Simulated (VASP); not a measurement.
# TaIn2S2 in VASP: convergence with PREC

TaIn2S2, a slab with vacuum:

```
CELL_PARAMETERS angstrom
3.31575 0.00000 0.00000
-1.65788 2.87152 0.00000
0.00000 0.00000 23.83041
ATOMIC_POSITIONS crystal
In 0.66667 0.33333 0.31472
In 0.66667 0.33333 0.68528
S 0.66667 0.33333 0.43482
S 0.66667 0.33333 0.56518
Ta 0.00000 0.00000 0.50000
```

```yaml
Program: VASP 6.6.1
Task: single point
Functional: PBE
Potentials_or_basis: VASP PAW PBE potentials, release 64 (In_d, S, Ta_pv)
Cutoff: 520 eV
k_mesh: 7 × 7 × 1
Occupations: gaussian, width 0.02 eV
Spin: no spin polarisation
```

These are the settings of the first run; the series varies PREC, with any setting tied to it.

Hardware: 1 thread of Intel(R) Xeon(R) 6975P-C (Granite Rapids) (shared host).

```csv
PREC,"energy less the tightest run, at zero smearing (meV/atom)",largest force (eV/Å),SCF cycles,CPU time (s),peak memory (GiB)
Low,-0.52,0.410,29,31,0.17
Medium,0.05,0.412,29,32,0.18
Single,-0.03,0.408,28,68,0.21
Normal,0.00,0.410,28,33,0.23
High,-0.09,0.410,28,69,0.21
Accurate,0.00,0.410,30,77,0.39
```

Against the tightest run, the energy stays within 1 meV/atom from Low on; the largest force stays within 0.005 eV/Å from Low on. The tightest run that finished is the yardstick and may itself not be fully converged.

Spin-orbit coupling is left out, which matters for the levels of Ta.
